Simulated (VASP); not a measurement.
# InSe: molecular dynamics

What do the atoms of InSe do when heated? The start is a cell from a database of measured crystal structures.

Method: LDA; plane waves and PAW (In, Se), in VASP 6.6.1.

The database entry behind the starting cell differs from later determinations by our own check (c about 1.7 % long), so it need not match the best structure at ambient conditions.

### Step 1. Starting point

Symmetry: P6_3/mmc, No. 194, hexagonal system. Conventional cell: a = 4.050 Å, b = 4.050 Å, c = 16.930 Å, α = 90.00°, β = 90.00°, γ = 120.00°. In has 3 Se at 2.52 Å nearest. Nearest to Se lie 3 In at 2.52 Å. Farther neighbours and most contacts between anions are not listed.

Coordinates:

```
In Se
1.0
     4.05000    0.00000    0.00000
    -2.02500    3.50740    0.00000
     0.00000    0.00000   16.93000
In Se
4 4
Direct
  0.66667 0.33333 0.84300
  0.33333 0.66667 0.34300
  0.66667 0.33333 0.65700
  0.33333 0.66667 0.15700
  0.66667 0.33333 0.39800
  0.33333 0.66667 0.89800
  0.66667 0.33333 0.10200
  0.33333 0.66667 0.60200
```

### Step 2. Relax the host

The later steps need the crystal at this functional's own lattice; a raised cutoff keeps the stress reliable while the cell changes.

The input, INCAR:

```
SYSTEM = InSe
PREC = Accurate
ENCUT = 350
EDIFF = 1E-06
NELM = 120
ISMEAR = 0
SIGMA = 0.1
LREAL = .FALSE.
ALGO = Normal
GGA = CA
NBANDS = 26
LORBIT = 11
LWAVE = .FALSE.
LCHARG = .FALSE.
KPAR = 4
LASPH = .TRUE.
IBRION = 2
NSW = 40
ISIF = 3
EDIFFG = -0.02
POTIM = 0.4
```

The input, POSCAR:

```
InSe
1.0
    4.0500000000      0.0000000000      0.0000000000
   -2.0250000000      3.5074028853      0.0000000000
    0.0000000000      0.0000000000     16.9300000000
In Se
4 4
Direct
    0.6666666667      0.3333333333      0.8430000000
    0.3333333333      0.6666666667      0.3430000000
    0.6666666667      0.3333333333      0.6570000000
    0.3333333333      0.6666666667      0.1570000000
    0.6666666667      0.3333333333      0.3980000000
    0.3333333333      0.6666666667      0.8980000000
    0.6666666667      0.3333333333      0.1020000000
    0.3333333333      0.6666666667      0.6020000000
```

The input, KPOINTS:

```
Automatic mesh
0
Gamma
5 5 2
0 0 0
```

PAW data sets: In and Se (LDA family, release 64).

Run with:

```sh
mpirun -np 4 vasp_std
```

What it wrote:

```text
[banner, memory and clock lines left out]
running    4 mpi-ranks, on    1 nodes
 distrk:  each k-point on    1 cores,    4 groups
 distr:  one band on    1 cores,    1 groups

 POSCAR found type information on POSCAR InSe
 POSCAR found :  2 types and       8 ions
 LDA part: xc-table for (Slater(with rela. corr.)+CA(PZ))
 , standard interpolation
 POSCAR, INCAR and KPOINTS ok, starting setup
 FFT: planning ... GRIDC
 FFT: planning ... GRID_SOFT
 FFT: planning ... GRID
 WAVECAR not read
 entering main loop
       N       E                     dE             d eps       ncg     rms          rms(c)
DAV:   1     0.152516553795E+03    0.15252E+03   -0.10450E+04   520   0.803E+02
DAV:   2    -0.174910243187E+02   -0.17001E+03   -0.16423E+03   690   0.154E+02
DAV:   3    -0.325617966807E+02   -0.15071E+02   -0.14988E+02   666   0.517E+01
DAV:   4    -0.328017139989E+02   -0.23992E+00   -0.23958E+00   664   0.746E+00
DAV:   5    -0.328055587654E+02   -0.38448E-02   -0.38415E-02   684   0.903E-01    0.117E+01
DAV:   6    -0.317979396838E+02    0.10076E+01   -0.12522E+00   580   0.392E+00    0.700E+00
DAV:   7    -0.315225762502E+02    0.27536E+00   -0.85003E-01   622   0.307E+00    0.113E+00
DAV:   8    -0.315032684823E+02    0.19308E-01   -0.98951E-02   636   0.125E+00    0.581E-01
DAV:   9    -0.315031740679E+02    0.94414E-04   -0.10333E-02   608   0.434E-01    0.123E-01
DAV:  10    -0.315029385628E+02    0.23551E-03   -0.76786E-04   660   0.107E-01    0.799E-02
DAV:  11    -0.315029511684E+02   -0.12606E-04   -0.11209E-04   636   0.420E-02    0.136E-02
DAV:  12    -0.315029497723E+02    0.13961E-05   -0.54426E-06   684   0.940E-03    0.454E-03
DAV:  13    -0.315029499035E+02   -0.13121E-06   -0.98076E-07   346   0.421E-03
   1 F= -.31502950E+02 E0= -.31500703E+02  d E =-.315029E+02
 curvature:   0.00 expect dE= 0.000E+00 dE for cont linesearch  0.000E+00
 trial: gam= 0.00000 g(F)=  0.178E+01 g(S)=  0.126E+01 ort = 0.000E+00 (trialstep = 0.100E+01)
 search vector abs. value=  0.304E+01
 bond charge predicted
       N       E                     dE             d eps       ncg     rms          rms(c)
DAV:   1    -0.334812107338E+02   -0.19783E+01   -0.58051E+01   536   0.311E+01    0.630E+00
DAV:   2    -0.328392355803E+02    0.64198E+00   -0.39304E+00   598   0.885E+00    0.317E+00
DAV:   3    -0.326828346581E+02    0.15640E+00   -0.70666E-01   580   0.295E+00    0.158E+00
DAV:   4    -0.326457095629E+02    0.37125E-01   -0.34834E-02   554   0.895E-01    0.705E-01
DAV:   5    -0.326359167714E+02    0.97928E-02   -0.18355E-02   560   0.526E-01    0.229E-01
DAV:   6    -0.326360413357E+02   -0.12456E-03   -0.10215E-03   562   0.132E-01    0.118E-01
DAV:   7    -0.326359844938E+02    0.56842E-04   -0.15775E-04   628   0.492E-02    0.484E-02
DAV:   8    -0.326359853697E+02   -0.87590E-06   -0.43839E-05   602   0.253E-02    0.115E-02
DAV:   9    -0.326359867844E+02   -0.14148E-05   -0.60248E-06   544   0.103E-02    0.704E-03
DAV:  10    -0.326359864084E+02    0.37600E-06   -0.10564E-06   322   0.418E-03
   2 F= -.32635986E+02 E0= -.32635897E+02  d E =-.113304E+01
[... from here on, the cycles between the ionic steps are left out ...]
   3 F= -.32677121E+02 E0= -.32676929E+02  d E =-.117417E+01
   4 F= -.33036296E+02 E0= -.33036279E+02  d E =-.359175E+00
   5 F= -.33124874E+02 E0= -.33124729E+02  d E =-.447754E+00
   6 F= -.33224612E+02 E0= -.33223539E+02  d E =-.997374E-01
   7 F= -.33239972E+02 E0= -.33239120E+02  d E =-.115098E+00
   8 F= -.33301107E+02 E0= -.33301005E+02  d E =-.611354E-01
   9 F= -.33303382E+02 E0= -.33303332E+02  d E =-.634099E-01
  10 F= -.33306188E+02 E0= -.33306145E+02  d E =-.280624E-02
  11 F= -.33306682E+02 E0= -.33306642E+02  d E =-.329993E-02
  12 F= -.33308019E+02 E0= -.33307980E+02  d E =-.133734E-02
  13 F= -.33308636E+02 E0= -.33308599E+02  d E =-.195430E-02
  14 F= -.33309336E+02 E0= -.33309296E+02  d E =-.699819E-03
  15 F= -.33311264E+02 E0= -.33311217E+02  d E =-.262762E-02
  16 F= -.33314250E+02 E0= -.33314187E+02  d E =-.561428E-02
  17 F= -.33316557E+02 E0= -.33316452E+02  d E =-.792104E-02
  18 F= -.33317099E+02 E0= -.33316961E+02  d E =-.541713E-03
  19 F= -.33317099E+02 E0= -.33316962E+02  d E =-.541945E-03
 curvature:  -0.50 expect dE=-0.171E-03 dE for cont linesearch -0.829E-06
 trial: gam= 0.34680 g(F)=  0.207E-03 g(S)=  0.135E-03 ort =-0.430E-04 (trialstep = 0.102E+01)
 search vector abs. value=  0.446E-03
 bond charge predicted
       N       E                     dE             d eps       ncg     rms          rms(c)
DAV:   1    -0.333175274316E+02   -0.42826E-03   -0.93295E-03   526   0.412E-01    0.531E-02
DAV:   2    -0.333174149929E+02    0.11244E-03   -0.35611E-04   632   0.846E-02    0.281E-02
DAV:   3    -0.333173612344E+02    0.53758E-04   -0.66306E-05   638   0.354E-02    0.114E-02
DAV:   4    -0.333173536902E+02    0.75442E-05   -0.23792E-05   636   0.193E-02    0.317E-03
DAV:   5    -0.333173537438E+02   -0.53610E-07   -0.17165E-06   424   0.525E-03
  20 F= -.33317354E+02 E0= -.33317188E+02  d E =-.254698E-03
 trial-energy change:   -0.000255  1 .order   -0.000254   -0.000334   -0.000175
 step:   2.1444(harm=  2.1444)  dis= 0.00214  next Energy=   -33.317449 (dE=-0.350E-03)
 reached required accuracy - stopping structural energy minimisation
```

Wall time 5.7 min (4 MPI ranks of Intel Xeon Platinum 8259CL at 2.50GHz (Skylake/Cascade Lake), shared host); peak memory 0.99 GiB.

Lines that name or quote the potential files are left out of all logs, and their timing lines are given in words.

OUTCAR, selected parts (step 2):

```text
ion  position               nearest neighbor table
   1  0.667  0.333  0.843-   6 2.52   6 2.52   6 2.52   3 3.15
   2  0.333  0.667  0.343-   5 2.52   5 2.52   5 2.52   4 3.15
   3  0.667  0.333  0.657-   8 2.52   8 2.52   8 2.52   1 3.15
   4  0.333  0.667  0.157-   7 2.52   7 2.52   7 2.52   2 3.15
   5  0.667  0.333  0.398-   2 2.52   2 2.52   2 2.52
   6  0.333  0.667  0.898-   1 2.52   1 2.52   1 2.52
   7  0.667  0.333  0.102-   4 2.52   4 2.52   4 2.52
   8  0.333  0.667  0.602-   3 2.52   3 2.52   3 2.52

  LATTYP: Found a hexagonal cell.
 ALAT       =     4.0500000000
 C/A-ratio  =     4.1802469136

 Subroutine GETGRP returns: Found 24 space group operations
 (whereof 12 operations were pure point group operations)

The static configuration has the point symmetry D_3d.
 The point group associated with its full space group is D_6h.

 Found     10 irreducible k-points:

   k-points           NKPTS =     10   k-points in BZ     NKDIM =     10   number of bands    NBANDS=     26

   dimension x,y,z NGX =    28 NGY =   28 NGZ =  108
   dimension x,y,z NGXF=    56 NGYF=   56 NGZF=  216

   ENCUT  =  350.0 eV  25.72 Ry    5.07 a.u.   6.18  6.18 25.83*2*pi/ulx,y,z

   NELECT =      36.0000    total number of electrons

 k-points in reciprocal lattice and weights: Automatic mesh
   0.00000000  0.00000000  0.00000000       0.020
   0.20000000  0.00000000  0.00000000       0.120
   0.40000000 -0.00000000  0.00000000       0.120
   0.20000000  0.20000000  0.00000000       0.120
   0.40000000  0.20000000  0.00000000       0.120
   0.00000000  0.00000000  0.50000000       0.020
   0.20000000  0.00000000  0.50000000       0.120
   0.40000000 -0.00000000  0.50000000       0.120
   0.20000000  0.20000000  0.50000000       0.120
   0.40000000  0.20000000  0.50000000       0.120

 average (electrostatic) potential at core
       1 -39.6704       2 -39.6704       3 -39.6704       4 -39.6704       5 -61.0971
       6 -61.0971       7 -61.0971       8 -61.0971

 E-fermi :   3.3505

 k-point     1 :       0.0000    0.0000    0.0000
  band No.  band energies     occupation
    ...
     14       2.0113      2.00000
     15       2.0113      2.00000
     16       2.0967      2.00000
     17       2.0967      2.00000
     18       3.2121      1.94972
     19       3.4890      0.05028
     20       4.9875      0.00000
     21       5.2502      0.00000
     22       5.2653      0.00000
     23       7.3118      0.00000
    ...

 k-point     2 :       0.2000    0.0000    0.0000
  band No.  band energies     occupation
    ...
     14       1.4050      2.00000
     15       1.6041      2.00000
     16       1.7477      2.00000
     17       2.0724      2.00000
     18       2.8125      2.00000
     19       5.0276      0.00000
     20       5.3577      0.00000
     21       5.4187      0.00000
     22       5.8982      0.00000
     23       6.8608      0.00000
    ...

 k-point     3 :       0.4000   -0.0000    0.0000
  band No.  band energies     occupation
    ...
     14       1.0435      2.00000
     15       1.1992      2.00000
     16       1.2506      2.00000
     17       1.3221      2.00000
     18       1.9602      2.00000
     19       4.2658      0.00000
     20       4.4322      0.00000
     21       5.1316      0.00000
     22       5.2341      0.00000
     23       6.4733      0.00000
    ...

  Total       -0.0011269     -0.0011269     -0.0644514      0.0000000     -0.0000000      0.0000000
  in kB       -0.0079886     -0.0079886     -0.4569043      0.0000000     -0.0000000      0.0000000
  external PRESSURE =      -0.1576272 kB  Pullay stress =       0.0000000 kB

  energy-cutoff  :      350.00
  volume of cell :      226.00
      direct lattice vectors                 reciprocal lattice vectors
     3.985765150 -0.000000000  0.000000000     0.250892856  0.144853058 -0.000000000
    -1.992882575  3.451773873  0.000000000     0.000000000  0.289706115 -0.000000000
     0.000000000  0.000000000 16.427199576    -0.000000000 -0.000000000  0.060874648

 POSITION                                       TOTAL-FORCE (eV/Angst)
 -----------------------------------------------------------------------------------
      1.99288      1.15059     13.68657         0.000000      0.000000      0.018976
     -0.00000      2.30118      5.47297         0.000000      0.000000      0.018976
      1.99288      1.15059     10.95423         0.000000     -0.000000     -0.018976
     -0.00000      2.30118      2.74063         0.000000     -0.000000     -0.018976
      1.99288      1.15059      6.75666        -0.000000     -0.000000     -0.013485
     -0.00000      2.30118     14.97026         0.000000     -0.000000     -0.013485
      1.99288      1.15059      1.45694        -0.000000      0.000000      0.013485
     -0.00000      2.30118      9.67054         0.000000      0.000000      0.013485
 -----------------------------------------------------------------------------------
    total drift:                               -0.000000      0.000000      0.000000

  FREE ENERGIE OF THE ION-ELECTRON SYSTEM (eV)
  ---------------------------------------------------
  free  energy   TOTEN  =       -33.3173537438 eV

  energy  without entropy=      -33.3170216016  energy(sigma->0) =      -33.31718767

 reached required accuracy - stopping structural energy minimisation

 total charge
# of ion       s       p       d       tot
------------------------------------------
    1        1.235   1.337   0.187   2.759
    2        1.235   1.337   0.187   2.759
    3        1.235   1.337   0.187   2.759
    4        1.235   1.337   0.187   2.759
    5        1.480   2.332   0.021   3.834
    6        1.480   2.332   0.021   3.834
    7        1.480   2.332   0.021   3.834
    8        1.480   2.332   0.021   3.834
--------------------------------------------------
tot         10.861  14.676   0.834  26.371

[... 3 further parts left out ...]
```

CONTCAR:

```
InSe
   1.00000000000000
     3.9857651497381599   -0.0000000000000000    0.0000000000000000
    -1.9928825748690799    3.4517738731666463    0.0000000000000000
     0.0000000000000000    0.0000000000000000   16.4271995764626837
  In              Se
     4     4
Direct
     0.6666666667000030    0.3333333332999970    0.8331650888806004
     0.3333333332999970    0.6666666667000030    0.3331650888806004
     0.6666666667000030    0.3333333332999970    0.6668349111193996
     0.3333333332999970    0.6666666667000030    0.1668349111193996
     0.6666666667000030    0.3333333332999970    0.4113092555163471
     0.3333333332999970    0.6666666667000030    0.9113092555163473
     0.6666666667000030    0.3333333332999970    0.0886907444836528
     0.3333333332999970    0.6666666667000030    0.5886907444836527
```

The gap is read on the k-mesh alone, so it is an upper bound where the band edges lie off the mesh. The data set In keeps the semicore shell frozen, which is cheaper and a little less accurate. The run keeps the 24 symmetry operations of its start, so it cannot find a distortion of lower symmetry.

Relaxation path:

```csv
step,energy less that of the first step (eV),largest force (eV/Å),pressure (GPa),volume (Å³)
1,0.0000,2.8394,4.80,240.49
2,-1.1330,0.5397,-3.98,266.12
3,-1.1742,0.9363,-2.92,261.47
4,-1.5333,0.3775,-1.86,248.43
5,-1.6219,0.2998,-0.65,238.88
6,-1.7217,0.4040,0.56,232.43
7,-1.7370,0.4948,1.32,228.75
8,-1.7982,0.1589,0.12,230.63
9,-1.8004,0.0824,-0.14,231.04
10,-1.8032,0.0547,-0.13,230.41
11,-1.8037,0.0789,-0.11,230.00
12,-1.8051,0.0632,0.04,229.10
13,-1.8057,0.0884,0.28,227.82
14,-1.8064,0.0847,0.28,227.70
15,-1.8083,0.0733,0.26,227.36
16,-1.8113,0.0502,0.21,226.68
17,-1.8136,0.0148,0.14,225.32
18,-1.8141,0.0266,-0.04,225.99
19,-1.8141,0.0259,-0.04,225.98
20,-1.8144,0.0190,-0.02,226.00
```

```csv
"conventional cell, symmetrised",before,after,change
a (Å),4.050,3.986,-1.6 %
b (Å),4.050,3.986,-1.6 %
c (Å),16.930,16.427,-3.0 %
volume (Å³/atom),30.06,28.25,-6.0 %
```

The atoms that moved most (Å, as changes of fractional coordinates times the final cell):

| atom | dx | dy | dz | length |
| --- | --- | --- | --- | --- |
| Se6 | 0.000 | 0.000 | 0.219 | 0.219 |
| Se5 | 0.000 | 0.000 | 0.219 | 0.219 |
| Se8 | 0.000 | 0.000 | -0.219 | 0.219 |
| Se7 | 0.000 | 0.000 | -0.219 | 0.219 |
| In2 | 0.000 | 0.000 | -0.162 | 0.162 |
| In4 | 0.000 | 0.000 | 0.162 | 0.162 |
| In3 | 0.000 | 0.000 | 0.162 | 0.162 |
| In1 | 0.000 | 0.000 | -0.162 | 0.162 |

The relaxed structure:

```xyz
8
Lattice="3.9858 0.0000 0.0000 -1.9929 3.4518 0.0000 0.0000 0.0000 16.4272" Properties=species:S:1:pos:R:3 pbc="T T T"
In    1.9929    1.1506   13.6866
In    0.0000    2.3012    5.4730
In    1.9929    1.1506   10.9542
In    0.0000    2.3012    2.7406
Se    1.9929    1.1506    6.7567
Se    0.0000    2.3012   14.9703
Se    1.9929    1.1506    1.4569
Se    0.0000    2.3012    9.6705
```

A gap read on the k-mesh alone can miss the band edges.

Numbers from this step:

```yaml
electronic_cycles: 142
electrons: 36
free_energy_toten: -33.32 eV
energy_at_zero_smearing: -33.32 eV
fermi_energy: 3.350 eV
metallic: no
gap_on_the_k_mesh: 0.2769 eV
least_direct_gap_on_the_k_mesh: 0.2769 eV
```

The run ended after 20 ionic steps, 1.814 eV below its first step, once forces and stress met EDIFFG = -0.02.

[end of part 1 of 6]

[Lines on the potential files, build, host, timing and source positions are cut from VASP's logs without a mark.]

[Logs are printed without paths, hosts, clocks, repeated set-up lines and the standing remarks that a program may print on its own settings, such as how far it seeks lower states.]

[Hosts, paths, dates, database ids (printed as entryN), source tags and the programs' standing remarks are cut or masked in the printed files.]

[Runs that stopped without an error message from VASP are left out.]
